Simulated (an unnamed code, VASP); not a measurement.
# VSO5 (P4/n): VASP beside the unnamed code, part 2 of 2

Aim: how closely do two programs agree when they are given the same cell, functional and k mesh? The cell is taken from a series of runs on this material, whose earlier steps may have relaxed, scaled, displaced or heated it; both programs get it as it stands.

VASP 6.6.1 and the unnamed code.

So far: Starting point; the unnamed code: relaxation of cell and atoms, PBEsol, DFT+U.

### 3. VASP: relaxation of cell and atoms, PBEsol, DFT+U

Level of this step: PBEsol, DFT+U (V d 4 eV), spin-polarised from an antiferromagnetic start; plane waves and PAW (V_sv, S, O) (VASP).

The same cell, functional and mesh now go to VASP, with its own data sets.

Lines of VASP's logs that name or quote its potential files are left out.

Input file INCAR:

```
SYSTEM = VSO5
PREC = Accurate
ENCUT = 600
EDIFF = 1E-07
NELM = 200
ISMEAR = 0
SIGMA = 0.01
LREAL = .FALSE.
ALGO = Normal
GGA = PS
NBANDS = 70
ISPIN = 2
MAGMOM = 0.73 -0.73 0 0 0 0 0.13 -0.13 0 0 -0 -0 -0 -0
LDAU = .TRUE.
LDAUTYPE = 2
LDAUL = 2 -1 -1
LDAUU = 4 0 0
LDAUJ = 0 0 0
LDAUPRINT = 1
LASPH = .TRUE.
LMAXMIX = 4
LORBIT = 11
LWAVE = .FALSE.
LCHARG = .FALSE.
ISIF = 3
NUPDOWN = 0
IBRION = 2
NSW = 80
EDIFFG = -0.005
GGA_COMPAT = .FALSE.
NELMIN = 4
KPAR = 4
```

Input file POSCAR:

```
VSO5
1.0
    6.2565460000      0.0000000000      0.0000000000
    0.0000000000      6.2565460000      0.0000000000
    0.0000000000      0.0000000000      3.9670380000
V S O
2 2 10
Direct
    0.5000000000      0.0000000000      0.6251903813
    0.0000000000      0.5000000000      0.3748096187
    0.0000000000      0.0000000000      0.5000000000
    0.5000000000      0.5000000000      0.5000000000
    0.3123105784      0.4668926354      0.2845979797
    0.9668926354      0.1876894216      0.2845979797
    0.0000000000      0.5000000000      0.7824848161
    0.5000000000      0.0000000000      0.2175151839
    0.0331073647      0.8123105784      0.2845979797
    0.6876894216      0.5331073646      0.2845979797
    0.8123105784      0.9668926354      0.7154020203
    0.4668926354      0.6876894216      0.7154020203
    0.5331073646      0.3123105784      0.7154020203
    0.1876894216      0.0331073647      0.7154020203
```

Input file KPOINTS:

```
Automatic mesh
0
Gamma
5 5 7
0 0 0
```

PAW data sets: V_sv, S and O (PBE family, release 64).

The run is started by

```console
mpirun -np 4 vasp_std
```

Numbers of over 12 decimals in the logs are rounded to 6 here.

The program printed:

```text
[banner, memory and clock lines left out]
running    4 mpi-ranks, on    1 nodes
 distrk:  each k-point on    1 cores,    4 groups
 distr:  one band on    1 cores,    1 groups

 POSCAR found type information on POSCAR V S O
 POSCAR found :  3 types and      14 ions
|                                                                             |
|               ----> ADVICE to this user running VASP <----                  |
|                                                                             |
|     You enforced a specific xc type in the INCAR file but a different       |
|     [... a line on the potential file left out ...]
|     I HOPE YOU KNOW WHAT YOU ARE DOING!                                     |
|                                                                             |

 LDA part: xc-table for (Slater+PW92), standard interpolation
 POSCAR, INCAR and KPOINTS ok, starting setup
 FFT: planning ... GRIDC
 FFT: planning ... GRID_SOFT
 FFT: planning ... GRID
 WAVECAR not read
 entering main loop
       N       E                     dE             d eps       ncg     rms          rms(c)
DAV:   1     0.111303331956E+04    0.11130E+04   -0.58971E+04  7984   0.159E+03
DAV:   2    -0.314331772746E+02   -0.11445E+04   -0.10879E+04  8698   0.437E+02
DAV:   3    -0.117629547560E+03   -0.86196E+02   -0.85054E+02  9090   0.133E+02
DAV:   4    -0.119164968179E+03   -0.15354E+01   -0.15196E+01  9640   0.183E+01
DAV:   5    -0.119189908314E+03   -0.24940E-01   -0.24903E-01  9194   0.235E+00    0.833E+01
DAV:   6    -0.102264991556E+03    0.16925E+02   -0.86519E+01  9952   0.577E+01    0.359E+01
DAV:   7    -0.104051847420E+03   -0.17869E+01   -0.50876E+01  8998   0.586E+01    0.336E+01
DAV:   8    -0.991406788012E+02    0.49112E+01   -0.42791E+00  8848   0.163E+01    0.125E+01
DAV:   9    -0.983525329945E+02    0.78815E+00   -0.22856E+00 10370   0.106E+01    0.373E+00
DAV:  10    -0.983273791062E+02    0.25154E-01   -0.37825E-01  8492   0.319E+00    0.164E+00
DAV:  11    -0.983198868179E+02    0.74923E-02   -0.54276E-02  8770   0.880E-01    0.690E-01
DAV:  12    -0.983207368830E+02   -0.85007E-03   -0.49723E-03  9262   0.407E-01    0.286E-01
DAV:  13    -0.983211075779E+02   -0.37069E-03   -0.83340E-04  9082   0.164E-01    0.112E-01
DAV:  14    -0.983210963458E+02    0.11232E-04   -0.20204E-04  8556   0.823E-02    0.642E-02
DAV:  15    -0.983211003724E+02   -0.40266E-05   -0.35357E-05  9034   0.289E-02    0.338E-02
DAV:  16    -0.983211049477E+02   -0.45753E-05   -0.19926E-05  8928   0.215E-02    0.976E-03
DAV:  17    -0.983211056694E+02   -0.72167E-06   -0.39383E-06  8618   0.106E-02    0.795E-03
DAV:  18    -0.983211059929E+02   -0.32355E-06   -0.78334E-07  8356   0.621E-03    0.494E-03
DAV:  19    -0.983211057288E+02    0.26418E-06   -0.26743E-07  7310   0.350E-03    0.188E-03
DAV:  20    -0.983211057363E+02   -0.75834E-08   -0.27726E-07  7068   0.204E-03
   1 F= -.98321106E+02 E0= -.98321106E+02  d E =-.983211E+02  mag=     0.0000
[... from here on, the cycles between the ionic steps are left out ...]
   2 F= -.97848130E+02 E0= -.97848130E+02  d E =0.472975E+00  mag=     0.0000
  40 F= -.98401669E+02 E0= -.98401669E+02  d E =-.505124E-04  mag=     0.0000
  41 F= -.98401687E+02 E0= -.98401687E+02  d E =-.176139E-04  mag=    -0.0000
  42 F= -.98401692E+02 E0= -.98401692E+02  d E =-.222557E-04  mag=    -0.0000
  43 F= -.98401690E+02 E0= -.98401690E+02  d E =-.210523E-04  mag=     0.0000
  44 F= -.98401693E+02 E0= -.98401693E+02  d E =-.235537E-04  mag=     0.0000
  45 F= -.98401692E+02 E0= -.98401692E+02  d E =-.228382E-04  mag=     0.0000
  46 F= -.98401693E+02 E0= -.98401693E+02  d E =-.235746E-04  mag=     0.0000
  47 F= -.98401705E+02 E0= -.98401705E+02  d E =-.123128E-04  mag=     0.0000
  48 F= -.98401711E+02 E0= -.98401711E+02  d E =-.176654E-04  mag=    -0.0000
  49 F= -.98401711E+02 E0= -.98401711E+02  d E =-.175448E-04  mag=    -0.0000
 curvature:  -1.82 expect dE=-0.983E-05 dE for cont linesearch -0.219E-08
 trial: gam=-0.05343 g(F)=  0.535E-05 g(S)=  0.404E-07 ort = 0.563E-06 (trialstep = 0.400E+00)
 search vector abs. value=  0.608E-05
 bond charge predicted
       N       E                     dE             d eps       ncg     rms          rms(c)
DAV:   1    -0.984017114073E+02   -0.78141E-06   -0.24873E-04  8576   0.101E-01    0.937E-03
DAV:   2    -0.984017122258E+02   -0.81848E-06   -0.13710E-05  8436   0.190E-02    0.112E-02
DAV:   3    -0.984017120171E+02    0.20865E-06   -0.53127E-07  8420   0.577E-03    0.594E-03
DAV:   4    -0.984017119939E+02    0.23245E-07   -0.44198E-07  8356   0.452E-03
  50 F= -.98401712E+02 E0= -.98401712E+02  d E =-.146080E-05  mag=    -0.0000
 trial-energy change:   -0.000001  1 .order   -0.000001   -0.000002   -0.000000
 step:   0.4186(harm=  0.4186)  dis= 0.00009  next Energy=   -98.401712 (dE=-0.112E-05)
 reached required accuracy - stopping structural energy minimisation
```

OUTCAR, selected parts (step 3):

```text
ion  position               nearest neighbor table
   1  0.500  0.000  0.625-   8 1.62  11 2.00  12 2.00  13 2.00  14 2.00   8 2.35
   2  0.000  0.500  0.375-   7 1.62   6 2.00   5 2.00  10 2.00   9 2.00   7 2.35
   3  0.000  0.000  0.500-   6 1.47  11 1.47   9 1.47  14 1.47
   4  0.500  0.500  0.500-   5 1.47  10 1.47  12 1.47  13 1.47
   5  0.312  0.467  0.285-   4 1.47   2 2.00
   6  0.967  0.188  0.285-   3 1.47   2 2.00
   7  0.000  0.500  0.782-   2 1.62   2 2.35
   8  0.500  0.000  0.218-   1 1.62   1 2.35
   9  0.033  0.812  0.285-   3 1.47   2 2.00
  10  0.688  0.533  0.285-   4 1.47   2 2.00
  11  0.812  0.967  0.715-   3 1.47   1 2.00
  12  0.467  0.688  0.715-   4 1.47   1 2.00
  13  0.533  0.312  0.715-   4 1.47   1 2.00
  14  0.188  0.033  0.715-   3 1.47   1 2.00

  LATTYP: Found a simple tetragonal cell.
 ALAT       =     6.2565460000
 C/A-ratio  =     0.6340619888

 Subroutine GETGRP returns: Found  8 space group operations
 (whereof  4 operations were pure point group operations)

The static configuration has the point symmetry S_4 .
 The point group associated with its full space group is C_4h.

 Found     28 irreducible k-points:

   k-points           NKPTS =     28   k-points in BZ     NKDIM =     28   number of bands    NBANDS=     70

   dimension x,y,z NGX =    50 NGY =   50 NGZ =   32
   dimension x,y,z NGXF=   100 NGYF=  100 NGZF=   64

   ENCUT  =  600.0 eV  44.10 Ry    6.64 a.u.  12.50 12.50  7.92*2*pi/ulx,y,z

   NELECT =      98.0000    total number of electrons

 k-points in reciprocal lattice and weights: Automatic mesh
   0.00000000  0.00000000  0.00000000       0.006
   0.20000000  0.00000000  0.00000000       0.023
   0.40000000  0.00000000  0.00000000       0.023
   0.20000000  0.20000000  0.00000000       0.023
   0.40000000  0.20000000  0.00000000       0.023
  -0.40000000  0.20000000  0.00000000       0.023
   0.40000000  0.40000000  0.00000000       0.023
   0.00000000  0.00000000  0.14285714       0.011
   0.20000000  0.00000000  0.14285714       0.046
[...]
-0.40000000  0.20000000 -0.42857143       0.046
   0.40000000  0.40000000  0.42857143       0.046

atom =   1  type =  1  l = 2

 onsite density matrix

spin component  1

  0.9011  0.0000 -0.0000  0.0000  0.1556
  0.0000  0.2339  0.0000  0.0000  0.0000
 -0.0000  0.0000  0.3992 -0.0000  0.0000
  0.0000  0.0000 -0.0000  0.2339 -0.0000
  0.1556  0.0000  0.0000 -0.0000  0.2399

spin component  2

  0.0562 -0.0000 -0.0000 -0.0000 -0.0257
 -0.0000  0.1676  0.0000  0.0000 -0.0000
 -0.0000  0.0000  0.3536  0.0000  0.0000
 -0.0000  0.0000  0.0000  0.1676 -0.0000
 -0.0257 -0.0000  0.0000 -0.0000  0.1793

 occupancies and eigenvectors

  o =  0.0510  v =  0.0000  0.0000  0.0000  0.0000  0.0000  0.9805  0.0000 -0.0000  0.0000  0.1964      0.0000  0.0000  0.0000  0.0000  0.0000  0.0000  0.0000  0.0000  0.0000  0.0000
  o =  0.1676  v =  0.0000  0.0000  0.0000  0.0000  0.0000  0.0000  0.0000  0.0000  1.0000 -0.0000      0.0000  0.0000  0.0000  0.0000  0.0000  0.0000  0.0000  0.0000  0.0000  0.0000
  o =  0.1676  v =  0.0000  0.0000  0.0000  0.0000  0.0000  0.0000 -1.0000  0.0000  0.0000  0.0000      0.0000  0.0000  0.0000  0.0000  0.0000  0.0000  0.0000  0.0000  0.0000  0.0000
  o =  0.1845  v =  0.0000  0.0000  0.0000  0.0000  0.0000  0.1964 -0.0000  0.0000 -0.0000 -0.9805      0.0000  0.0000  0.0000  0.0000  0.0000  0.0000  0.0000  0.0000  0.0000  0.0000
  o =  0.2051  v = -0.2182  0.0000 -0.0000  0.0000  0.9759  0.0000  0.0000  0.0000  0.0000  0.0000      0.0000  0.0000  0.0000  0.0000  0.0000  0.0000  0.0000  0.0000  0.0000  0.0000
  o =  0.2339  v = -0.0000 -0.5532  0.0000 -0.8331  0.0000  0.0000  0.0000  0.0000  0.0000  0.0000      0.0000  0.0000  0.0000  0.0000  0.0000  0.0000  0.0000  0.0000  0.0000  0.0000
  o =  0.2339  v =  0.0000  0.8331 -0.0000 -0.5532 -0.0000  0.0000  0.0000  0.0000  0.0000  0.0000      0.0000  0.0000  0.0000  0.0000  0.0000  0.0000  0.0000  0.0000  0.0000  0.0000
  o =  0.3536  v =  0.0000  0.0000  0.0000  0.0000  0.0000  0.0000  0.0000  1.0000 -0.0000  0.0000      0.0000  0.0000  0.0000  0.0000  0.0000  0.0000  0.0000  0.0000  0.0000  0.0000
[...]
o =  0.9359  v =  0.0000  0.0000  0.0000  0.0000  0.0000 -0.9759  0.0000  0.0000  0.0000 -0.2182      0.0000  0.0000  0.0000  0.0000  0.0000  0.0000  0.0000  0.0000  0.0000  0.0000

 average (electrostatic) potential at core
       1 -78.1143       2 -78.1143       3 -92.3633       4 -92.3633       5 -71.9496
       6 -71.9496       7 -71.5875       8 -71.5875       9 -71.9496      10 -71.9496
      11 -71.9496      12 -71.9496      13 -71.9496      14 -71.9496

 E-fermi :   2.8308

 spin component 1
 k-point     1 :       0.0000    0.0000    0.0000
  band No.  band energies     occupation
    ...
     45       1.2863      1.00000
     46       1.3794      1.00000
     47       1.3794      1.00000
     48       2.2061      1.00000
     49       2.5356      1.00000
     50       5.0095      0.00000
     51       5.0095      0.00000
     52       5.6161      0.00000
     53       5.8123      0.00000
     54       5.8123      0.00000
    ...

 k-point     2 :       0.2000    0.0000    0.0000
  band No.  band energies     occupation
    ...
     45       1.2352      1.00000
     46       1.3474      1.00000
     47       1.3716      1.00000
     48       2.1680      1.00000
     49       2.5345      1.00000
     50       4.9737      0.00000
     51       5.0055      0.00000
     52       5.6681      0.00000
     53       5.7752      0.00000
     54       5.8112      0.00000
    ...

 k-point     3 :       0.4000    0.0000    0.0000
  band No.  band energies     occupation
    ...
     45       1.1806      1.00000
     46       1.3194      1.00000
     47       1.5733      1.00000
     48       1.9789      1.00000
     49       2.5285      1.00000
     50       4.9309      0.00000
     51       5.0001      0.00000
     52       5.7047      0.00000
     53       5.7404      0.00000
     54       5.8112      0.00000
    ...

 k-point     4 :       0.2000    0.2000    0.0000
  band No.  band energies     occupation
    ...
     45       1.2350      1.00000
     46       1.2623      1.00000
     47       1.3247      1.00000
     48       2.1436      1.00000
     49       2.5115      1.00000
     50       4.9471      0.00000
     51       4.9847      0.00000
     52       5.7226      0.00000
     53       5.7787      0.00000
     54       5.8060      0.00000
    ...

 k-point     5 :       0.4000    0.2000    0.0000
  band No.  band energies     occupation
    ...
     45       1.1901      1.00000
     46       1.2616      1.00000
     47       1.6055      1.00000
     48       1.9560      1.00000
     49       2.4730      1.00000
     50       4.9123      0.00000
     51       4.9570      0.00000
     52       5.7414      0.00000
     53       5.7680      0.00000
     54       5.8417      0.00000
    ...

 k-point     6 :      -0.4000    0.2000    0.0000
  band No.  band energies     occupation
    ...
     45       1.1865      1.00000
     46       1.2691      1.00000
     47       1.5419      1.00000
     48       2.0084      1.00000
     49       2.4626      1.00000
     50       4.9131      0.00000
     51       4.9565      0.00000
     52       5.7306      0.00000
     53       5.7837      0.00000
     54       5.8398      0.00000
    ...

  Total       -0.0021567     -0.0021567      0.0149530     -0.0000009      0.0000000     -0.0000000
  in kB       -0.0223418     -0.0223418      0.1549037     -0.0000091      0.0000000     -0.0000000
  external PRESSURE =       0.0367400 kB  Pullay stress =       0.0000000 kB

  energy-cutoff  :      600.00
  volume of cell :      154.66
      direct lattice vectors                 reciprocal lattice vectors
     6.293585826  0.000000863 -0.000000000     0.158891930  0.000000022 -0.000000000
    -0.000000863  6.293585826 -0.000000000    -0.000000022  0.158891930  0.000000000
     0.000000000  0.000000000  3.904647623     0.000000000  0.000000000  0.256105056

 POSITION                                       TOTAL-FORCE (eV/Angst)
 -----------------------------------------------------------------------------------
      3.14679      0.00000      2.49843        -0.000000      0.000000      0.002618
     -0.00000      3.14679      1.40622        -0.000000      0.000000     -0.002618
      0.00000      0.00000      1.95232        -0.000000      0.000000     -0.000000
      3.14679      3.14679      1.95232        -0.000000      0.000000     -0.000000
      1.97010      2.88254      1.09445        -0.000126      0.001261     -0.000418
      6.02933      1.17669      1.09445         0.001261      0.000126     -0.000418
     -0.00000      3.14679      3.05659        -0.000000      0.000000     -0.000980
      3.14679      0.00000      0.84805        -0.000000      0.000000      0.000980
      0.26426      5.11690      1.09445        -0.001261     -0.000126     -0.000418
      4.32348      3.41105      1.09445         0.000126     -0.001261     -0.000418
      5.11690      6.02933      2.81020        -0.000126      0.001261      0.000418
      2.88254      4.32348      2.81020         0.001261      0.000126      0.000418
      3.41105      1.97010      2.81020        -0.001261     -0.000126      0.000418
      1.17669      0.26426      2.81020         0.000126     -0.001261      0.000418
 -----------------------------------------------------------------------------------
    total drift:                               -0.000001     -0.000001     -0.000000

  FREE ENERGIE OF THE ION-ELECTRON SYSTEM (eV)
  ---------------------------------------------------
  free  energy   TOTEN  =       -98.4017119939 eV

  energy  without entropy=      -98.4017119939  energy(sigma->0) =      -98.40171199

 reached required accuracy - stopping structural energy minimisation

 total charge
# of ion       s       p       d       tot
------------------------------------------
    1        2.274   6.300   2.897  11.471
    2        2.274   6.300   2.897  11.471
    3        1.221   2.278   0.000   3.499
    4        1.221   2.278   0.000   3.499
    5        1.570   3.593   0.000   5.164
    6        1.570   3.593   0.000   5.164
    7        1.585   3.390   0.000   4.976
    8        1.585   3.390   0.000   4.976
    9        1.570   3.593   0.000   5.164
   10        1.570   3.593   0.000   5.164
   11        1.570   3.593   0.000   5.164
   12        1.570   3.593   0.000   5.164
   13        1.570   3.593   0.000   5.164
   14        1.570   3.593   0.000   5.164
--------------------------------------------------
tot         22.724  52.680   5.795  81.199

 magnetization (x)
# of ion       s       p       d       tot
------------------------------------------
    1        0.007   0.005   1.081   1.094
    2       -0.007  -0.005  -1.081  -1.094
    3        0.000   0.000   0.000   0.000
    4        0.000   0.000   0.000   0.000
    5        0.001  -0.001   0.000   0.000
    6        0.001  -0.001   0.000   0.000
    7        0.002   0.135   0.000   0.137
    8       -0.002  -0.135   0.000  -0.137
    9        0.001  -0.001   0.000   0.000
   10        0.001  -0.001   0.000   0.000
   11       -0.001   0.001   0.000  -0.000
   12       -0.001   0.001   0.000  -0.000
   13       -0.001   0.001   0.000  -0.000
   14       -0.001   0.001   0.000  -0.000
--------------------------------------------------
tot          0.000   0.000  -0.000  -0.000

[... 1 further part left out ...]
```

The run keeps the 8 symmetry operations of its start, so it cannot find a distortion of lower symmetry.

### 4. Side by side

Known differences besides the potentials themselves: VASP starts from the moments at which the unnamed code ended; U acts on the PAW sphere in VASP and on atomic orbitals in the unnamed code, so only states and trends compare; fixed occupations in the unnamed code, narrow Gaussian smearing in VASP; the cutoff is 420 eV in the unnamed code and 600 eV in VASP; the unnamed code makes its cores anew for this functional, VASP keeps those of its PBE data sets; site moments are counted in spheres of each program's own size. Total energies have different zeros and are not compared.

Both answers:

```
                                         quantity  unnamed   VASP  difference
                                      volume (Å³)  159.36  154.66     +3.04 %
edge a after relaxation, in the typed setting (Å)   6.278   6.294     -0.25 %
edge c after relaxation, in the typed setting (Å)   4.043   3.905     +3.55 %
                                moment on V1 (μB)    0.73    1.09       -0.36
                                moment on V2 (μB)   -0.73   -1.09       +0.36
                                moment on O7 (μB)    0.13    0.14        0.00
                                moment on O8 (μB)   -0.13   -0.14        0.00
```

### 5. Summary of results

```
difference in edge c after relaxation, in the typed setting (relaxation of cell and atoms, PBEsol, DFT+U) : 3.6 %
```

In words: The difference in edge c after relaxation, in the typed setting is 3.6 % (relaxation of cell and atoms, PBEsol, DFT+U). What causes the difference of the relaxation of cell and atoms, PBEsol, DFT+U pair stays open here. How closely two codes agree says nothing of how well the functional describes the real material.

[Lines on the potential files, build, host, timing and source positions are cut from VASP's logs without a mark.]

[Logs are printed without paths, hosts, clocks, repeated set-up lines and the standing remarks that a program may print on its own settings, such as how far it seeks lower states.]

[Hosts, paths, dates, database ids (printed as entryN), source tags and the programs' standing remarks are cut or masked in the printed files.]

[VASP runs that did not converge can be left out without a line of their own.]
